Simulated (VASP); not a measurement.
# Li3ClO (Pm-3m) in VASP: notebook

Runs on Li3ClO. Level: PBEsol. Tasks: single point.

All numbers are computed with VASP 6.6.1; they aren't measurements. Logs are shortened: lines on timing, memory, paths and dates and some standing lists are left out, and cuts for length are marked.

## (1) The cell of the first run

It takes space group Pm-3m (No. 221, cubic). Conventional cell: a = 3.908 Å, b = 3.908 Å, c = 3.908 Å, α = 90.00°, β = 90.00°, γ = 90.00°. Li (site symmetry 4/mmm) has 2 O at 1.95 Å within 2.6 Å. Cl (site symmetry m-3m) has 12 Li at 2.76 Å and 8 O at 3.38 Å within 3.6 Å. Within 2.6 Å of O (site symmetry m-3m) lie 6 Li at 1.95 Å.

## (2) Single point, PBEsol

Input file INCAR:

```
SYSTEM = Li3ClO
ALGO = Normal ; EDIFF = 1E-7
ENCUT = 520 ; GGA = PS
ISIF = 2 ; ISMEAR = 0
LASPH = .True. ; LCHARG = .False.
LREAL = .False. ; LWAVE = .False.
NBANDS = 19 ; NELM = 100
PREC = Accurate ; SIGMA = 0.01
```

Input file KPOINTS:

```
k-points
0
Gamma
  4 4 4
  0 0 0
```

Input file POSCAR:

```
Li3ClO
1.0
    3.9083370000      0.0000000000      0.0000000000
    0.0000000000      3.9083370000      0.0000000000
    0.0000000000      0.0000000000      3.9083370000
Li Cl O
3 1 1
Direct
    0.0000000000      0.5000000000      0.5000000000
    0.5000000000      0.0000000000      0.5000000000
    0.5000000000      0.5000000000      0.0000000000
    0.0000000000      0.0000000000      0.0000000000
    0.5000000000      0.5000000000      0.5000000000
```

Potentials or basis: VASP PAW PBE potentials, release 64 (Li_sv, Cl, O).

Started as:

```sh
$ cat potpaw_PBE.64/Li_sv/POTCAR potpaw_PBE.64/Cl/POTCAR potpaw_PBE.64/O/POTCAR > POTCAR
$ mpirun -np 1 vasp_std > vasp.out
```

OUTCAR:

```text
SYSTEM = Li3ClO
   EDIFF = 1E-7
   ENCUT = 520
   GGA = PS
   ISIF = 2
   ISMEAR = 0
   LASPH = .True.
   LREAL = .False.
   NELM = 100
   PREC = Accurate

 ion  position               nearest neighbor table
   1  0.000  0.500  0.500-   5 1.95   5 1.95
   2  0.500  0.000  0.500-   5 1.95   5 1.95
   3  0.500  0.500  0.000-   5 1.95   5 1.95
   4  0.000  0.000  0.000-
   5  0.500  0.500  0.500-   1 1.95   2 1.95   3 1.95   3 1.95   2 1.95   1 1.95

  LATTYP: Found a simple cubic cell.
 ALAT       =     3.9083370000

  Lattice vectors:

 A1 = (   3.9083370000,   0.0000000000,   0.0000000000)
 A2 = (   0.0000000000,   3.9083370000,   0.0000000000)
 A3 = (   0.0000000000,   0.0000000000,   3.9083370000)

Analysis of symmetry for initial positions (statically):
=====================================================================
 Subroutine PRICEL returns:
 Original cell was already a primitive cell.

 Routine SETGRP: Setting up the symmetry group for a
 simple cubic supercell.

 Subroutine GETGRP returns: Found 48 space group operations
 (whereof 48 operations were pure point group operations)
 out of a pool of 48 trial point group operations.

The static configuration has the point symmetry O_h .

Analysis of symmetry for dynamics (positions and initial velocities):
=====================================================================
 Subroutine PRICEL returns:
 Original cell was already a primitive cell.

 Routine SETGRP: Setting up the symmetry group for a
 simple cubic supercell.

 Subroutine GETGRP returns: Found 48 space group operations
 (whereof 48 operations were pure point group operations)
 out of a pool of 48 trial point group operations.

The dynamic configuration has the point symmetry O_h .

 Subroutine INISYM returns: Found 48 space group operations
 (whereof 48 operations are pure point group operations),
 and found     1 'primitive' translations

----------------------------------------------------------------------------------------

                                     Primitive cell

  volume of cell :      59.7002

  direct lattice vectors                    reciprocal lattice vectors
     3.908337000  0.000000000  0.000000000     0.255863299  0.000000000  0.000000000
     0.000000000  3.908337000  0.000000000     0.000000000  0.255863299  0.000000000
     0.000000000  0.000000000  3.908337000     0.000000000  0.000000000  0.255863299

  length of vectors
     3.908337000  3.908337000  3.908337000     0.255863299  0.255863299  0.255863299

  position of ions in fractional coordinates (direct lattice)
     0.000000000  0.500000000  0.500000000
     0.500000000  0.000000000  0.500000000
     0.500000000  0.500000000  0.000000000
     0.000000000  0.000000000  0.000000000
     0.500000000  0.500000000  0.500000000

  ion indices of the primitive-cell ions
   primitive index   ion index
                 1           1
                 2           2
                 3           3
                 4           4
                 5           5

----------------------------------------------------------------------------------------

 KPOINTS: k-points

Automatic generation of k-mesh.
 Grid dimensions read from file:
 generate k-points for:    4    4    4

 Generating k-lattice:

  Cartesian coordinates                     Fractional coordinates (reciprocal lattice)
     0.063965825  0.000000000  0.000000000     0.250000000  0.000000000  0.000000000
     0.000000000  0.063965825  0.000000000     0.000000000  0.250000000  0.000000000
     0.000000000  0.000000000  0.063965825     0.000000000  0.000000000  0.250000000

  Length of vectors
     0.063965825  0.063965825  0.063965825

  Shift w.r.t. Gamma in fractional coordinates (k-lattice)
     0.000000000  0.000000000  0.000000000

 Subroutine IBZKPT returns following result:
 ===========================================

 Found     10 irreducible k-points:

 Following reciprocal coordinates:
            Coordinates               Weight
  0.000000  0.000000  0.000000      1.000000
  0.250000  0.000000  0.000000      6.000000
  0.500000  0.000000  0.000000      3.000000
  0.250000  0.250000  0.000000     12.000000
  0.500000  0.250000  0.000000     12.000000
  0.500000  0.500000  0.000000      3.000000
  0.250000  0.250000  0.250000      8.000000
  0.500000  0.250000  0.250000     12.000000
  0.500000  0.500000  0.250000      6.000000
  0.500000  0.500000  0.500000      1.000000
   k-points           NKPTS =     10   k-points in BZ     NKDIM =     10   number of bands    NBANDS=     19
   number of dos      NEDOS =    301   number of ions     NIONS =      5
   total plane-waves  NPLWV =  27000
   dimension x,y,z NGX =    30 NGY =   30 NGZ =   30
   dimension x,y,z NGXF=    60 NGYF=   60 NGZF=   60
   ions per type =               3   1   1
   NGX,Y,Z   is equivalent  to a cutoff of  12.76, 12.76, 12.76 a.u.
   NGXF,Y,Z  is equivalent  to a cutoff of  25.52, 25.52, 25.52 a.u.
 SYSTEM =  Li3ClO
   PREC   = accura    normal or accurate (medium, high low for compatibility)
   ISTART =      0    job   : 0-new  1-cont  2-samecut
   ICHARG =      2    charge: 1-file 2-atom 10-const
   ISPIN  =      1    spin polarized calculation?
   LNONCOLLINEAR =      F non collinear calculations
   LSORBIT =      F    spin-orbit coupling
   LASPH  =      T    aspherical Exc in radial PAW
   ENCUT  =  520.0 eV  38.22 Ry    6.18 a.u.   7.27  7.27  7.27*2*pi/ulx,y,z
   NELM   =    100;   NELMIN=  2; NELMDL= -5     # of ELM steps
   EDIFF  = 0.1E-06   stopping-criterion for ELM
   LREAL  =      F    real-space projection
   EDIFFG = 0.1E-05   stopping-criterion for IOM
   NSW    =      0    number of steps for IOM
   IBRION =     -1    ionic relax: 0-MD 1-quasi-New 2-CG
   NFREE  =      0    steps in history (QN), initial steepest desc. (CG)
   ISIF   =      2    stress and relaxation
   ISYM   =      2    0-nonsym 1-usesym 2-fastsym
   POTIM  = 0.5000    time-step for ionic-motion
   TEBEG  =    0.0;   TEEND  =   0.0 temperature during run
   PSTRESS=    0.0 pullay stress
   NELECT =      22.0000    total number of electrons
   NUPDOWN=      -1.0000    fix difference up-down
   EMIN   =  10.00;   EMAX   =-10.00  energy-range for DOS
   EFERMI =   0.00;   METHOD = LEGACY
   ISMEAR =     0;   SIGMA  =   0.01  broadening in eV -4-tet -1-fermi 0-gaus
   EFERMI_NEDOS =   21; number of points for ismear=-14 and -15
   IALGO  =     38    algorithm
   IMIX   =      4    mixing-type and parameters
     AMIX     =   0.40;   BMIX     =  1.00
     AMIX_MAG =   1.60;   BMIX_MAG =  1.00
  volume/ion in A,a.u.               =      11.94        80.58
  Fermi-wavevector in a.u.,A,eV,Ry     =   1.173700  2.217971 18.742996  1.377571
  Thomas-Fermi vector in A             =   2.310109
   LORBIT       =      0    0 simple, 1 ext, 2 COOP (PROOUT), +10 PAW based schemes
   GGA     = PS    functional components
   LHFCALC =     F    Hartree Fock is set to
   AEXX    =    0.0000 exact exchange contribution
   IVDW    =     0    specifies the selected vdW correction
   LEPSILON=     F    determine dielectric tensor
   LRPA    =     F    only Hartree local field effects (RPA)
 non-spin polarized calculation
 Gauss-broadening in eV      SIGMA  =   0.01
  energy-cutoff  :      520.00
  volume of cell :       59.70
 maximum number of plane-waves:      1640
 NGX is ok and might be reduce to    30
   NGX = 15   NGY = 15   NGZ = 15

 number of electron      21.9999974 magnetization

 Free energy of the ion-electron system (eV)
  ---------------------------------------------------
  ext. energy  EPLUGINS =         0.00000000
  ---------------------------------------------------
  free energy    TOTEN  =       -22.29944209 eV

  energy without entropy =      -22.29944209  energy(sigma->0) =      -22.29944209

 E-fermi :   1.7743     XC(G=0):  -9.2675

 val. band max:        1.6259233087   @ k =   0.5000   0.5000   0.0000
 cond. band min:       6.2385562849   @ k =   0.0000   0.0000   0.0000
 fundamental gap:      4.6126329762
 Fermi energy:         1.7743379548

 k-point     1 :       0.0000    0.0000    0.0000
  band No.  band energies     occupation
      1     -41.2156      2.00000
      2     -41.1461      2.00000
      3     -41.1461      2.00000
      4     -13.4044      2.00000
      5     -12.5331      2.00000
      6      -1.3512      2.00000
[... 11 lines left out ...]
     18      13.7140      0.00000
     19      13.7140      0.00000

 k-point     2 :       0.2500    0.0000    0.0000
  band No.  band energies     occupation
      1     -41.2064      2.00000
      2     -41.1547      2.00000
      3     -41.1462      2.00000
      4     -13.2969      2.00000
      5     -12.6539      2.00000
      6      -1.6173      2.00000
[... 11 lines left out ...]
     18      12.9640      0.00000
     19      13.0024      0.00000

 k-point     3 :       0.5000    0.0000    0.0000
  band No.  band energies     occupation
      1     -41.1922      2.00000
      2     -41.1684      2.00000
      3     -41.1458      2.00000
      4     -13.1219      2.00000
      5     -12.8408      2.00000
      6      -1.9034      2.00000
[... 11 lines left out ...]
     18      12.4941      0.00000
     19      14.6835      0.00000

 k-point     4 :       0.2500    0.2500    0.0000
  band No.  band energies     occupation
      1     -41.1982      2.00000
      2     -41.1572      2.00000
      3     -41.1508      2.00000
      4     -13.2309      2.00000
      5     -12.7110      2.00000
      6      -1.8654      2.00000
[... 11 lines left out ...]
     18      13.2278      0.00000
     19      14.1028      0.00000

 k-point     5 :       0.5000    0.2500    0.0000
  band No.  band energies     occupation
      1     -41.1848      2.00000
      2     -41.1681      2.00000
      3     -41.1523      2.00000
      4     -13.1520      2.00000
      5     -12.7793      2.00000
      6      -2.1334      2.00000
[... 11 lines left out ...]
     18      13.8538      0.00000
     19      15.6357      0.00000

 k-point     6 :       0.5000    0.5000    0.0000
  band No.  band energies     occupation
      1     -41.1687      2.00000
      2     -41.1680      2.00000
      3     -41.1680      2.00000
      4     -13.1822      2.00000
      5     -12.7157      2.00000
      6      -2.3065      2.00000
[... 11 lines left out ...]
     18      15.8123      0.00000
     19      16.0816      0.00000

 k-point     7 :       0.2500    0.2500    0.2500
  band No.  band energies     occupation
      1     -41.1915      2.00000
      2     -41.1569      2.00000
      3     -41.1569      2.00000
      4     -13.2044      2.00000
      5     -12.7170      2.00000
      6      -1.6670      2.00000
[... 11 lines left out ...]
     18      14.4556      0.00000
     19      14.4556      0.00000

 k-point     8 :       0.5000    0.2500    0.2500
  band No.  band energies     occupation
      1     -41.1797      2.00000
      2     -41.1679      2.00000
      3     -41.1566      2.00000
      4     -13.1842      2.00000
      5     -12.7148      2.00000
      6      -2.1440      2.00000
[... 11 lines left out ...]
     18      14.7001      0.00000
     19      15.5524      0.00000

 k-point     9 :       0.5000    0.5000    0.2500
  band No.  band energies     occupation
      1     -41.1680      2.00000
      2     -41.1677      2.00000
      3     -41.1677      2.00000
      4     -13.2162      2.00000
      5     -12.6480      2.00000
      6      -2.1491      2.00000
[... 11 lines left out ...]
     18      14.4908      0.00000
     19      16.2542      0.00000

 k-point    10 :       0.5000    0.5000    0.5000
  band No.  band energies     occupation
      1     -41.1676      2.00000
      2     -41.1676      2.00000
      3     -41.1676      2.00000
      4     -13.2504      2.00000
      5     -12.5778      2.00000
      6      -1.9615      2.00000
[... 11 lines left out ...]
     18      12.3756      0.00000
     19      16.9379      0.00000

------------------------ aborting loop because EDIFF is reached ----------------------------------------

  FORCE on cell =-STRESS in cart. coord.  units (eV):
  Direction    XX          YY          ZZ          XY          YZ          ZX
  --------------------------------------------------------------------------------------
  -------------------------------------------------------------------------------------
  Total       -0.9817820     -0.9817820     -0.9817820     -0.0000000     -0.0000000      0.0000000
  in kB      -26.3481194    -26.3481194    -26.3481194     -0.0000000     -0.0000000      0.0000000
  external PRESSURE =     -26.3481194 kB  Pullay stress =       0.0000000 kB

 VOLUME and BASIS-vectors are now :
 -----------------------------------------------------------------------------
  energy-cutoff  :      520.00
  volume of cell :       59.70
      direct lattice vectors                 reciprocal lattice vectors
     3.908337000  0.000000000  0.000000000     0.255863299  0.000000000  0.000000000
     0.000000000  3.908337000  0.000000000     0.000000000  0.255863299  0.000000000
     0.000000000  0.000000000  3.908337000     0.000000000  0.000000000  0.255863299

 POSITION                                       TOTAL-FORCE (eV/Angst)
 -----------------------------------------------------------------------------------
      0.00000      1.95417      1.95417         0.000000      0.000000      0.000000
      1.95417      0.00000      1.95417         0.000000      0.000000      0.000000
      1.95417      1.95417      0.00000         0.000000      0.000000      0.000000
      0.00000      0.00000      0.00000         0.000000      0.000000      0.000000
      1.95417      1.95417      1.95417         0.000000      0.000000      0.000000
 -----------------------------------------------------------------------------------
    total drift:                                0.000000      0.000000      0.000000

  FREE ENERGIE OF THE ION-ELECTRON SYSTEM (eV)
  ---------------------------------------------------
  free  energy   TOTEN  =       -22.2994420891 eV

  energy  without entropy=      -22.2994420891  energy(sigma->0) =      -22.29944209
```

Run time: 19 s. Hardware: 1 thread of AMD EPYC 7R13, shared host; peak memory 0.13 GiB.

Results:

| Item | Value |
| --- | --- |
| Free energy | -22.2994 eV |
| Band gap on the k mesh | 4.61 eV, indirect (least direct gap 4.71 eV) |

Caveat: the cutoff is under 1.25 times the usual one of these potentials, so pressure, stress and relaxed cells hold a basis-set (Pulay) error; the PAW data sets were made with another functional, which shifts forces and pressure a little.

## (3) Single point, PBEsol

Input file INCAR:

```
PREC     = Accurate       # precision mode
ENCUT    = 520            # plane-wave cutoff, eV
EDIFF    = 1E-7           # SCF threshold, eV
ISMEAR   = 0              # smearing method
SIGMA    = 0.01           # smearing width, eV
LREAL    = F              # projectors in reciprocal space
LASPH    = T              # aspherical terms in the spheres
NELM     = 80             # most SCF steps
ALGO     = Normal         # electronic algorithm
ISIF     = 2              # what is computed and relaxed
LWAVE    = F              # write WAVECAR
LCHARG   = F              # write CHGCAR
GGA      = PS             # functional
NBANDS   = 19             # bands
```

Input file KPOINTS:

```
regular mesh
0
Gamma
  4 4 4
```

POSCAR is that of step 2.

Potentials or basis: VASP PAW PBE potentials, release 64 (Li_sv, Cl, O).

Started as:

```sh
$ cat potpaw_PBE.64/Li_sv/POTCAR potpaw_PBE.64/Cl/POTCAR potpaw_PBE.64/O/POTCAR > POTCAR
$ mpirun -np 1 vasp_std > vasp.out
```

Run time: 18 s. Hardware: 1 thread of AMD EPYC 7R13, shared host; peak memory 0.13 GiB.

It converged, with:

- Free energy: -22.2994 eV
- Band gap on the k mesh: 4.61 eV, indirect (least direct gap 4.71 eV)

Levels at points of the mesh, in eV from the valence-band top:
| k point | band 9 | band 10 | band 11 | band 12 | band 13 | band 14 |
| --- | --- | --- | --- | --- | --- | --- |
| (0.00, 0.00, 0.00) | -0.50 | -0.50 | -0.50 | 4.61 | 6.92 | 6.92 |
| (0.50, 0.00, 0.00) | -1.08 | -1.08 | -0.98 | 6.35 | 6.41 | 8.88 |
| (0.50, 0.50, 0.00) | -0.88 | 0.00 | 0.00 | 4.71 | 6.68 | 7.84 |
| (0.50, 0.50, 0.50) | -0.71 | -0.71 | -0.71 | 8.57 | 8.57 | 8.57 |

Caveat: the cutoff is under 1.25 times the usual one of these potentials, so pressure, stress and relaxed cells hold a basis-set (Pulay) error; the PAW data sets were made with another functional, which shifts forces and pressure a little.
